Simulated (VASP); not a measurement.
# BaFe2S3 with r2SCAN + rVV10: from relaxation to properties, part 5 of 7

How well does r2SCAN + rVV10 reproduce what experiment finds for BaFe2S3? The cell is relaxed first, and properties follow on it. The start is a cell from a database of measured crystal structures.

VASP 6.6.1; r2SCAN with rVV10, spin-polarised from a ferromagnetic start; plane waves and PAW (Ba_sv, Fe, S).

Still holding for the runs below: The magnetic state follows from one typed start and may not be the lowest. Experiment finds antiferromagnetic order in this phase (below 119 K, arxiv:1507.05864), so this ferromagnetic run describes another state. The k-mesh is coarse for a metal.

So far. Step 3 (Second relaxation): It ends with a largest force of 0.008 eV/Å and a pressure of 0.00 GPa. The volume moved by under 0.01 %: the run met its threshold at the first step. Step 4 (Density, ELF and potential (r2SCAN + rVV10)): In this run the pressure is 0.00 GPa, small enough to go on. The relaxed cell has a, b, c = 8.782, 11.314, 5.312 Å (conventional setting).

### Step 5. Band structure (r2SCAN + rVV10)

The mesh alone shows little of the dispersion and can miss band extrema, so KPOINTS_OPT adds a path through the symmetry points after the self-consistent cycle.

The input, INCAR:

```
SYSTEM = BaFe2S3
PREC = Accurate
ENCUT = 400
EDIFF = 1E-06
NELM = 100
ISMEAR = 0
SIGMA = 0.05
LREAL = .FALSE.
ALGO = Normal
METAGGA = R2SCAN
LUSE_VDW = .TRUE.
IVDW_NL = 2
BPARAM = 11.95
CPARAM = 0.0093
LASPH = .TRUE.
NBANDS = 87
ISPIN = 2
MAGMOM = 0.026 0.026 3.253 3.253 3.253 3.253 0.178 0.178 0.178 0.178 0.156 0.156
LMAXMIX = 4
LORBIT = 11
LWAVE = .FALSE.
LCHARG = .FALSE.
KPAR = 4
NCORE = 2
```

The input, POSCAR:

```
BaFe2S3
1.0
    4.3911239071     -5.6567601445      0.0000000000
    4.3911239071      5.6567601445      0.0000000000
    0.0000000000      0.0000000000      5.3118836455
Ba Fe S
2 4 6
Direct
    0.3151726136      0.6848273864      0.2500000000
    0.6848273864      0.3151726136      0.7500000000
    0.8581544989      0.8581544989      0.0000000000
    0.1418455011      0.1418455011      0.5000000000
    0.1418455011      0.1418455011      0.0000000000
    0.8581544989      0.8581544989      0.5000000000
    0.8270045906      0.5925842256      0.2500000000
    0.1729954094      0.4074157744      0.7500000000
    0.5925842256      0.8270045906      0.7500000000
    0.4074157744      0.1729954094      0.2500000000
    0.8687308052      0.1312691948      0.2500000000
    0.1312691948      0.8687308052      0.7500000000
```

The input, KPOINTS:

```
Automatic mesh
0
Gamma
3 3 4
0 0 0
```

The input, KPOINTS_OPT:

```
Line mode
12
Line-mode
Reciprocal
  0.00000000   0.00000000   0.00000000 GAMMA
  0.40064540   0.40064540   0.00000000 X

  0.40064540   0.40064540   0.00000000 X
  0.00000000   0.50000000   0.00000000 S

  0.00000000   0.50000000   0.00000000 S
  0.00000000   0.50000000   0.50000000 R

  0.00000000   0.50000000   0.50000000 R
  0.40064540   0.40064540   0.50000000 A

  0.40064540   0.40064540   0.50000000 A
  0.00000000   0.00000000   0.50000000 Z

  0.00000000   0.00000000   0.50000000 Z
  0.00000000   0.00000000   0.00000000 GAMMA

  0.00000000   0.00000000   0.00000000 GAMMA
 -0.50000000   0.50000000   0.00000000 Y

 -0.50000000   0.50000000   0.00000000 Y
 -0.40064540   0.59935460   0.00000000 X1

 -0.40064540   0.59935460   0.00000000 X1
 -0.40064540   0.59935460   0.50000000 A1

 -0.40064540   0.59935460   0.50000000 A1
 -0.50000000   0.50000000   0.50000000 T

 -0.50000000   0.50000000   0.50000000 T
 -0.50000000   0.50000000   0.00000000 Y

  0.00000000   0.00000000   0.50000000 Z
 -0.50000000   0.50000000   0.50000000 T
```

Potentials, in the order of the species: Ba_sv, Fe and S (PBE family, release 64).

Command:

```sh
$ mpirun -np 8 vasp_std
```

The log of the run:

```text
[... set-up lines as in an earlier step ...]
 entering main loop
       N       E                     dE             d eps       ncg     rms          rms(c)
Total rVV10 correction in eV:      1.9621156    99.4996742
Total rVV10 correction in eV:      1.9621156    99.4996742
Total rVV10 correction in eV:      1.9621156    99.4996742
Total rVV10 correction in eV:      1.9621156    99.4996742
DAV:   1     0.586596909447E+03    0.58660E+03   -0.28815E+04  4176   0.806E+02
DAV:   2    -0.103274305852E+03   -0.68987E+03   -0.62219E+03  4341   0.233E+02
DAV:   3    -0.189803607051E+03   -0.86529E+02   -0.81630E+02  5320   0.954E+01
DAV:   4    -0.194466575637E+03   -0.46630E+01   -0.45864E+01  6192   0.224E+01
DAV:   5    -0.194703509124E+03   -0.23693E+00   -0.23663E+00  6296   0.409E+00    0.333E+01
Total rVV10 correction in eV:      1.9406341    99.4996721
Total rVV10 correction in eV:      1.9406341    99.4996721
Total rVV10 correction in eV:      1.9406341    99.4996721
Total rVV10 correction in eV:      1.9406341    99.4996721
DAV:   6    -0.191845371820E+03    0.28581E+01   -0.94587E+01  5745   0.882E+01    0.729E+01
Total rVV10 correction in eV:      1.9693690    99.4996719
Total rVV10 correction in eV:      1.9693690    99.4996719
Total rVV10 correction in eV:      1.9693690    99.4996719
Total rVV10 correction in eV:      1.9693690    99.4996719
DAV:   7    -0.168204002161E+03    0.23641E+02   -0.52881E+01  5331   0.734E+01    0.195E+01
Total rVV10 correction in eV:      2.0087400    99.4996719
Total rVV10 correction in eV:      2.0087400    99.4996719
Total rVV10 correction in eV:      2.0087400    99.4996719
Total rVV10 correction in eV:      2.0087400    99.4996719
DAV:   8    -0.170111598557E+03   -0.19076E+01   -0.60905E+00  5793   0.102E+01    0.104E+01
Total rVV10 correction in eV:      2.0582995    99.4996719
Total rVV10 correction in eV:      2.0582995    99.4996719
Total rVV10 correction in eV:      2.0582995    99.4996719
Total rVV10 correction in eV:      2.0582995    99.4996719
DAV:   9    -0.169961092623E+03    0.15051E+00   -0.12765E+00  5942   0.675E+00    0.469E+00
Total rVV10 correction in eV:      2.0687827    99.4996719
Total rVV10 correction in eV:      2.0687827    99.4996719
Total rVV10 correction in eV:      2.0687827    99.4996719
Total rVV10 correction in eV:      2.0687827    99.4996719
DAV:  10    -0.170228637410E+03   -0.26754E+00   -0.51842E-01  6184   0.439E+00    0.465E+00
Total rVV10 correction in eV:      2.0659893    99.4996719
Total rVV10 correction in eV:      2.0659893    99.4996719
Total rVV10 correction in eV:      2.0659893    99.4996719
Total rVV10 correction in eV:      2.0659893    99.4996719
DAV:  11    -0.170192101544E+03    0.36536E-01   -0.63554E-02  5906   0.177E+00    0.292E+00
Total rVV10 correction in eV:      2.0640722    99.4996719
Total rVV10 correction in eV:      2.0640722    99.4996719
Total rVV10 correction in eV:      2.0640722    99.4996719
Total rVV10 correction in eV:      2.0640722    99.4996719
DAV:  12    -0.170194582737E+03   -0.24812E-02   -0.40183E-02  6000   0.137E+00    0.160E+00
Total rVV10 correction in eV:      2.0631923    99.4996719
Total rVV10 correction in eV:      2.0631923    99.4996719
Total rVV10 correction in eV:      2.0631923    99.4996719
Total rVV10 correction in eV:      2.0631923    99.4996719
DAV:  13    -0.170184418539E+03    0.10164E-01   -0.24516E-02  6368   0.139E+00    0.450E-01
Total rVV10 correction in eV:      2.0633016    99.4996719
Total rVV10 correction in eV:      2.0633016    99.4996719
Total rVV10 correction in eV:      2.0633016    99.4996719
Total rVV10 correction in eV:      2.0633016    99.4996719
DAV:  14    -0.170185350929E+03   -0.93239E-03   -0.93072E-03  6032   0.390E-01    0.284E-01
Total rVV10 correction in eV:      2.0637518    99.4996719
Total rVV10 correction in eV:      2.0637518    99.4996719
Total rVV10 correction in eV:      2.0637518    99.4996719
Total rVV10 correction in eV:      2.0637518    99.4996719
DAV:  15    -0.170185274777E+03    0.76151E-04   -0.35216E-04  6066   0.140E-01    0.160E-01
Total rVV10 correction in eV:      2.0653578    99.4996719
Total rVV10 correction in eV:      2.0653578    99.4996719
Total rVV10 correction in eV:      2.0653578    99.4996719
Total rVV10 correction in eV:      2.0653578    99.4996719
DAV:  16    -0.170185271404E+03    0.33730E-05   -0.37136E-04  6136   0.192E-01    0.588E-02
Total rVV10 correction in eV:      2.0655925    99.4996719
Total rVV10 correction in eV:      2.0655925    99.4996719
Total rVV10 correction in eV:      2.0655925    99.4996719
Total rVV10 correction in eV:      2.0655925    99.4996719
DAV:  17    -0.170185306083E+03   -0.34679E-04   -0.16081E-04  5698   0.646E-02    0.411E-02
Total rVV10 correction in eV:      2.0656434    99.4996719
Total rVV10 correction in eV:      2.0656434    99.4996719
Total rVV10 correction in eV:      2.0656434    99.4996719
Total rVV10 correction in eV:      2.0656434    99.4996719
DAV:  18    -0.170185301522E+03    0.45615E-05   -0.74371E-06  6112   0.230E-02    0.293E-02
Total rVV10 correction in eV:      2.0656670    99.4996719
Total rVV10 correction in eV:      2.0656670    99.4996719
Total rVV10 correction in eV:      2.0656670    99.4996719
Total rVV10 correction in eV:      2.0656670    99.4996719
DAV:  19    -0.170185300518E+03    0.10035E-05   -0.23718E-06  4186   0.742E-03    0.184E-02
Total rVV10 correction in eV:      2.0656992    99.4996719
Total rVV10 correction in eV:      2.0656992    99.4996719
Total rVV10 correction in eV:      2.0656992    99.4996719
Total rVV10 correction in eV:      2.0656992    99.4996719
DAV:  20    -0.170185299437E+03    0.10814E-05   -0.24302E-06  4824   0.136E-02    0.612E-03
Total rVV10 correction in eV:      2.0657156    99.4996719
Total rVV10 correction in eV:      2.0657156    99.4996719
Total rVV10 correction in eV:      2.0657156    99.4996719
Total rVV10 correction in eV:      2.0657156    99.4996719
DAV:  21    -0.170185300545E+03   -0.11078E-05   -0.72930E-07  2578   0.578E-03    0.537E-03
Total rVV10 correction in eV:      2.0657075    99.4996719
Total rVV10 correction in eV:      2.0657075    99.4996719
Total rVV10 correction in eV:      2.0657075    99.4996719
Total rVV10 correction in eV:      2.0657075    99.4996719
DAV:  22    -0.170185300287E+03    0.25806E-06   -0.40173E-07  2550   0.225E-03
Total rVV10 correction in eV:      2.0657238    99.4996719
Total rVV10 correction in eV:      2.0657238    99.4996719
Total rVV10 correction in eV:      2.0657238    99.4996719
Total rVV10 correction in eV:      2.0657238    99.4996719
Total rVV10 correction in eV:      2.0657027    99.4996719
Total rVV10 correction in eV:      2.0657027    99.4996719
Total rVV10 correction in eV:      2.0657027    99.4996719
Total rVV10 correction in eV:      2.0657027    99.4996719
   1 F= -.17018530E+03 E0= -.17018365E+03  d E =-.329981E-02  mag=    15.0456
 Start KPOINTS_OPT (optional k-point list driver)
k-point batch [1-12\144]
       N       E                     dE             ncg
DAV:   1     0.575937683448E+04   -0.21045E+04     4176
DAV:   2    -0.235870066253E+04   -0.81181E+04     4368
DAV:   3    -0.329647796036E+04   -0.93778E+03     5221
DAV:   4    -0.334148648251E+04   -0.45009E+02     5696
DAV:   5    -0.334362083418E+04   -0.21344E+01     6272
DAV:   6    -0.334364253564E+04   -0.21701E-01     5458
DAV:   7    -0.334364346935E+04   -0.93371E-03     6248
DAV:   8    -0.334364347827E+04   -0.89198E-05     5450
DAV:   9    -0.334364347852E+04   -0.25315E-06     3976
[...]
k-point batch [133-144\144]
       N       E                     dE             ncg
DAV:   1     0.577752903861E+04   -0.15507E+05     4176
DAV:   2    -0.233783473824E+04   -0.81154E+04     4336
DAV:   3    -0.329826692458E+04   -0.96043E+03     5264
DAV:   4    -0.334601827750E+04   -0.47751E+02     5616
DAV:   5    -0.334814172441E+04   -0.21234E+01     6242
DAV:   6    -0.334816731318E+04   -0.25589E-01     5483
DAV:   7    -0.334816807351E+04   -0.76033E-03     6228
DAV:   8    -0.334816808218E+04   -0.86672E-05     5390
DAV:   9    -0.334816808236E+04   -0.17611E-06     3976
```

It took 8.7 min on 8 MPI ranks of Intel Xeon 6975P-C (Granite Rapids), shared host; peak memory 4.2 GiB.

OUTCAR, selected parts (step 5):

```text
   k-points           NKPTS =     12   k-points in BZ     NKDIM =     12   number of bands    NBANDS=     87

   NELECT =      88.0000    total number of electrons

 E-fermi :   3.7432

 spin component 1
 k-point     1 :       0.0000    0.0000    0.0000
  band No.  band energies     occupation
    ...
     47       2.5268      1.00000
     48       2.8021      1.00000
     49       3.0923      1.00000
     50       3.5839      1.00000
     51       3.7104      0.82322
     52       4.2494      0.00000
     53       6.4883      0.00000
     54       6.8766      0.00000
     55       6.9392      0.00000
     56       7.2743      0.00000
    ...

 k-point     2 :       0.3333    0.0000    0.0000
  band No.  band energies     occupation
    ...
     47       2.5669      1.00000
     48       2.6121      1.00000
     49       3.0483      1.00000
     50       3.2925      1.00000
     51       3.4034      1.00000
     52       4.0467      0.00000
     53       6.9291      0.00000
     54       7.4278      0.00000
     55       7.4686      0.00000
     56       7.4692      0.00000
    ...

  Total       -0.0429179     -0.0048822      0.0205298      0.0000000      0.0000000      0.0000000
  in kB       -0.2605718     -0.0296421      0.1246445      0.0000000      0.0000000      0.0000000
  external PRESSURE =      -0.0551898 kB  Pullay stress =       0.0000000 kB

 POSITION                                       TOTAL-FORCE (eV/Angst)
 -----------------------------------------------------------------------------------
      4.39112      2.09105      1.32797         0.000000     -0.008434     -0.000000
      4.39112     -2.09105      3.98391         0.000000      0.008434      0.000000
      7.53653      0.00000      0.00000        -0.008074      0.000000     -0.000000
      1.24572      0.00000      2.65594         0.008074      0.000000     -0.000000
      1.24572      0.00000      0.00000         0.008074      0.000000     -0.000000
      7.53653      0.00000      2.65594        -0.008074      0.000000     -0.000000
      6.23359     -1.32606      1.32797        -0.001693      0.005985     -0.000000
      2.54866      1.32606      3.98391         0.001693     -0.005985     -0.000000
      6.23359      1.32606      3.98391        -0.001693     -0.005985     -0.000000
      2.54866     -1.32606      1.32797         0.001693      0.005985     -0.000000
      4.39112     -4.17164      1.32797         0.000000      0.005286      0.000000
      4.39112      4.17164      3.98391         0.000000     -0.005286     -0.000000
 -----------------------------------------------------------------------------------
    total drift:                                0.000000     -0.000000     -0.000000

  FREE ENERGIE OF THE ION-ELECTRON SYSTEM (eV)
  ---------------------------------------------------
  free  energy   TOTEN  =      -170.1853002867 eV

  energy  without entropy=     -170.1820004738  energy(sigma->0) =     -170.18365038

[... 10 parts as in an earlier step ...]

[... 12 further parts left out ...]
```

This step gave:

- SCF cycles: 22
- bands: 87
- pressure: -0.005519 GPa

Spin up. The electronic bands at the labelled points (eV, zero at the Fermi level; # counts the bands kept):

```csv
point,#35,#36,#37,#38,#39,#40,#41,#42
Γ,-0.65,-0.16,-0.03,0.51,2.75,3.13,3.20,3.53
0.55 of the way,-0.66,-0.37,-0.29,-0.01,3.24,3.50,3.80,3.83
X,-0.96,-0.74,-0.39,-0.09,3.50,3.82,4.08,4.20
0.55 of the way,-0.99,-0.51,-0.44,0.10,3.52,3.74,3.82,3.94
S,-1.02,-0.45,-0.39,0.27,3.49,3.56,3.87,3.95
0.45 of the way,-0.61,-0.44,-0.19,0.15,3.33,3.62,3.86,3.92
R,-0.54,-0.54,-0.25,-0.25,3.80,3.80,4.36,4.36
0.45 of the way,-0.53,-0.53,-0.32,-0.32,3.78,3.78,4.33,4.33
A,-0.43,-0.43,-0.35,-0.35,3.85,3.85,4.01,4.01
0.45 of the way,-0.48,-0.48,-0.35,-0.35,3.71,3.71,4.04,4.04
Z,-0.35,-0.35,-0.25,-0.25,3.57,3.57,3.79,3.79
0.45 of the way,-0.65,-0.51,-0.12,0.22,3.30,3.36,3.39,3.65
Γ,-0.65,-0.16,-0.03,0.51,2.75,3.13,3.20,3.53
0.45 of the way,-0.74,-0.63,-0.23,0.30,3.00,3.39,3.71,3.79
Y,-1.00,-0.86,-0.33,-0.09,3.45,3.95,3.99,4.20
0.55 of the way,-0.99,-0.82,-0.35,-0.09,3.47,3.90,4.02,4.21
X1,-0.96,-0.74,-0.39,-0.09,3.50,3.82,4.08,4.20
0.45 of the way,-0.83,-0.82,-0.25,-0.21,3.50,3.89,4.09,4.39
A1,-0.43,-0.43,-0.35,-0.35,3.85,3.85,4.01,4.01
0.45 of the way,-0.39,-0.39,-0.35,-0.35,3.83,3.83,3.96,3.96
T,-0.36,-0.36,-0.36,-0.36,3.82,3.82,3.94,3.94
0.45 of the way,-0.93,-0.90,-0.25,-0.23,3.47,3.78,4.06,4.61
Y,-1.00,-0.86,-0.33,-0.09,3.45,3.95,3.99,4.20
jump to Z,-0.35,-0.35,-0.25,-0.25,3.57,3.57,3.79,3.79
0.45 of the way,-0.50,-0.50,-0.31,-0.31,3.67,3.67,4.01,4.01
T,-0.36,-0.36,-0.36,-0.36,3.82,3.82,3.94,3.94
```

Of the projections kept (Ba, Fe, S), the largest for each band there; the rest of the weight can lie on other orbitals:

```csv
point,#35,#36,#37,#38,#39,#40,#41,#42
Γ,S 0.54,S 0.55,S 0.65,S 0.54,Ba 0.41,Ba 0.51,Ba 0.48,Ba 0.56
X,Fe 0.55,S 0.52,S 0.49,Fe 0.51,Ba 0.68,Ba 0.67,Ba 0.70,Ba 0.46
S,Fe 0.57,Fe 0.47,S 0.56,S 0.52,Ba 0.74,Ba 0.48,Ba 0.68,Ba 0.69
R,Fe 0.55,Fe 0.55,Fe 0.52,Fe 0.52,Ba 0.74,Ba 0.74,Ba 0.64,Ba 0.64
A,Fe 0.52,Fe 0.52,Fe 0.54,Fe 0.54,Ba 0.86,Ba 0.86,Ba 0.61,Ba 0.61
Z,Fe 0.53,Fe 0.53,Fe 0.53,Fe 0.53,Ba 0.49,Ba 0.49,Ba 0.75,Ba 0.75
```

Spin down. Electronic bands along the path, in eV, zero at the Fermi level; # counts the bands kept:

```csv
point,#19,#20,#21,#22,#23,#24,#25,#26
Γ,-1.51,-0.70,-0.61,-0.57,-0.37,0.58,0.92,1.07
0.55 of the way,-1.60,-0.61,-0.55,-0.49,-0.03,0.56,0.93,1.26
X,-1.46,-0.69,-0.49,-0.41,0.16,0.56,0.96,1.32
0.55 of the way,-1.60,-0.61,-0.52,-0.48,0.09,0.55,0.94,1.28
S,-1.60,-0.62,-0.53,-0.45,0.04,0.55,0.92,1.28
0.45 of the way,-1.39,-0.54,-0.48,-0.25,-0.03,0.74,0.93,1.06
R,-0.84,-0.84,-0.18,-0.18,0.32,0.32,1.07,1.07
0.45 of the way,-0.85,-0.85,-0.15,-0.15,0.33,0.33,1.06,1.06
A,-0.89,-0.89,-0.11,-0.11,0.37,0.37,1.01,1.01
0.45 of the way,-0.83,-0.83,-0.20,-0.20,0.30,0.30,1.01,1.01
Z,-0.87,-0.87,-0.38,-0.38,0.25,0.25,0.70,0.70
0.45 of the way,-1.33,-0.58,-0.45,-0.36,-0.33,0.72,0.80,0.89
Γ,-1.51,-0.70,-0.61,-0.57,-0.37,0.58,0.92,1.07
0.45 of the way,-1.43,-0.67,-0.53,-0.53,-0.09,0.58,0.94,1.19
Y,-1.38,-0.76,-0.48,-0.35,0.16,0.57,0.97,1.33
0.55 of the way,-1.41,-0.74,-0.48,-0.37,0.16,0.57,0.97,1.35
X1,-1.46,-0.69,-0.49,-0.41,0.16,0.56,0.96,1.32
0.45 of the way,-1.41,-0.61,-0.40,-0.21,0.09,0.75,0.97,1.08
A1,-0.89,-0.89,-0.11,-0.11,0.37,0.37,1.01,1.01
0.45 of the way,-0.90,-0.90,-0.11,-0.11,0.38,0.38,0.97,0.97
T,-0.90,-0.90,-0.11,-0.11,0.39,0.39,0.96,0.96
0.45 of the way,-1.34,-0.66,-0.34,-0.09,0.06,0.79,0.96,0.98
Y,-1.38,-0.76,-0.48,-0.35,0.16,0.57,0.97,1.33
jump to Z,-0.87,-0.87,-0.38,-0.38,0.25,0.25,0.70,0.70
0.45 of the way,-0.89,-0.89,-0.27,-0.27,0.31,0.31,0.80,0.80
T,-0.90,-0.90,-0.11,-0.11,0.39,0.39,0.96,0.96
```

Of the projections kept (Ba, Fe, S), the largest for each band there; the rest of the weight can lie on other orbitals:

```csv
point,#19,#20,#21,#22,#23,#24,#25,#26
Γ,S 0.81,Fe 0.92,Fe 0.85,Fe 0.97,Fe 0.90,Fe 0.99,Fe 0.95,Fe 0.80
X,S 0.79,Fe 0.88,Fe 0.97,Fe 0.89,Fe 0.86,Fe 0.99,Fe 0.95,Fe 0.96
S,Fe 0.99,Fe 0.83,Fe 0.97,Fe 0.88,Fe 0.87,Fe 0.99,Fe 0.95,Fe 0.95
R,Fe 0.96,Fe 0.96,Fe 0.91,Fe 0.91,Fe 0.95,Fe 0.95,Fe 0.81,Fe 0.81
A,Fe 0.97,Fe 0.97,Fe 0.90,Fe 0.90,Fe 0.96,Fe 0.96,Fe 0.85,Fe 0.85
Z,Fe 0.97,Fe 0.97,Fe 0.91,Fe 0.91,Fe 0.97,Fe 0.97,Fe 0.89,Fe 0.89
```

There is no gap at this level.

Spin up: of the bands kept, 1 crosses the Fermi level on this path. Spin down: of the bands kept, 1 crosses the Fermi level on this path.

(Continued in part 6 of 7.)

[Lines on the potential files, build, host, timing and source positions are cut from VASP's logs without a mark.]

[Logs are printed without paths, hosts, clocks, repeated set-up lines and the standing remarks that a program may print on its own settings, such as how far it seeks lower states.]

[Hosts, paths, dates, database ids (printed as entryN), source tags and the programs' standing remarks are cut or masked in the printed files.]

[A measured line is paired with the nearest computed mode of its activity, which favours agreement.]

[In band tables of VASP the shares of atoms and orbitals are scaled to a sum of 1 inside the atoms' spheres.]
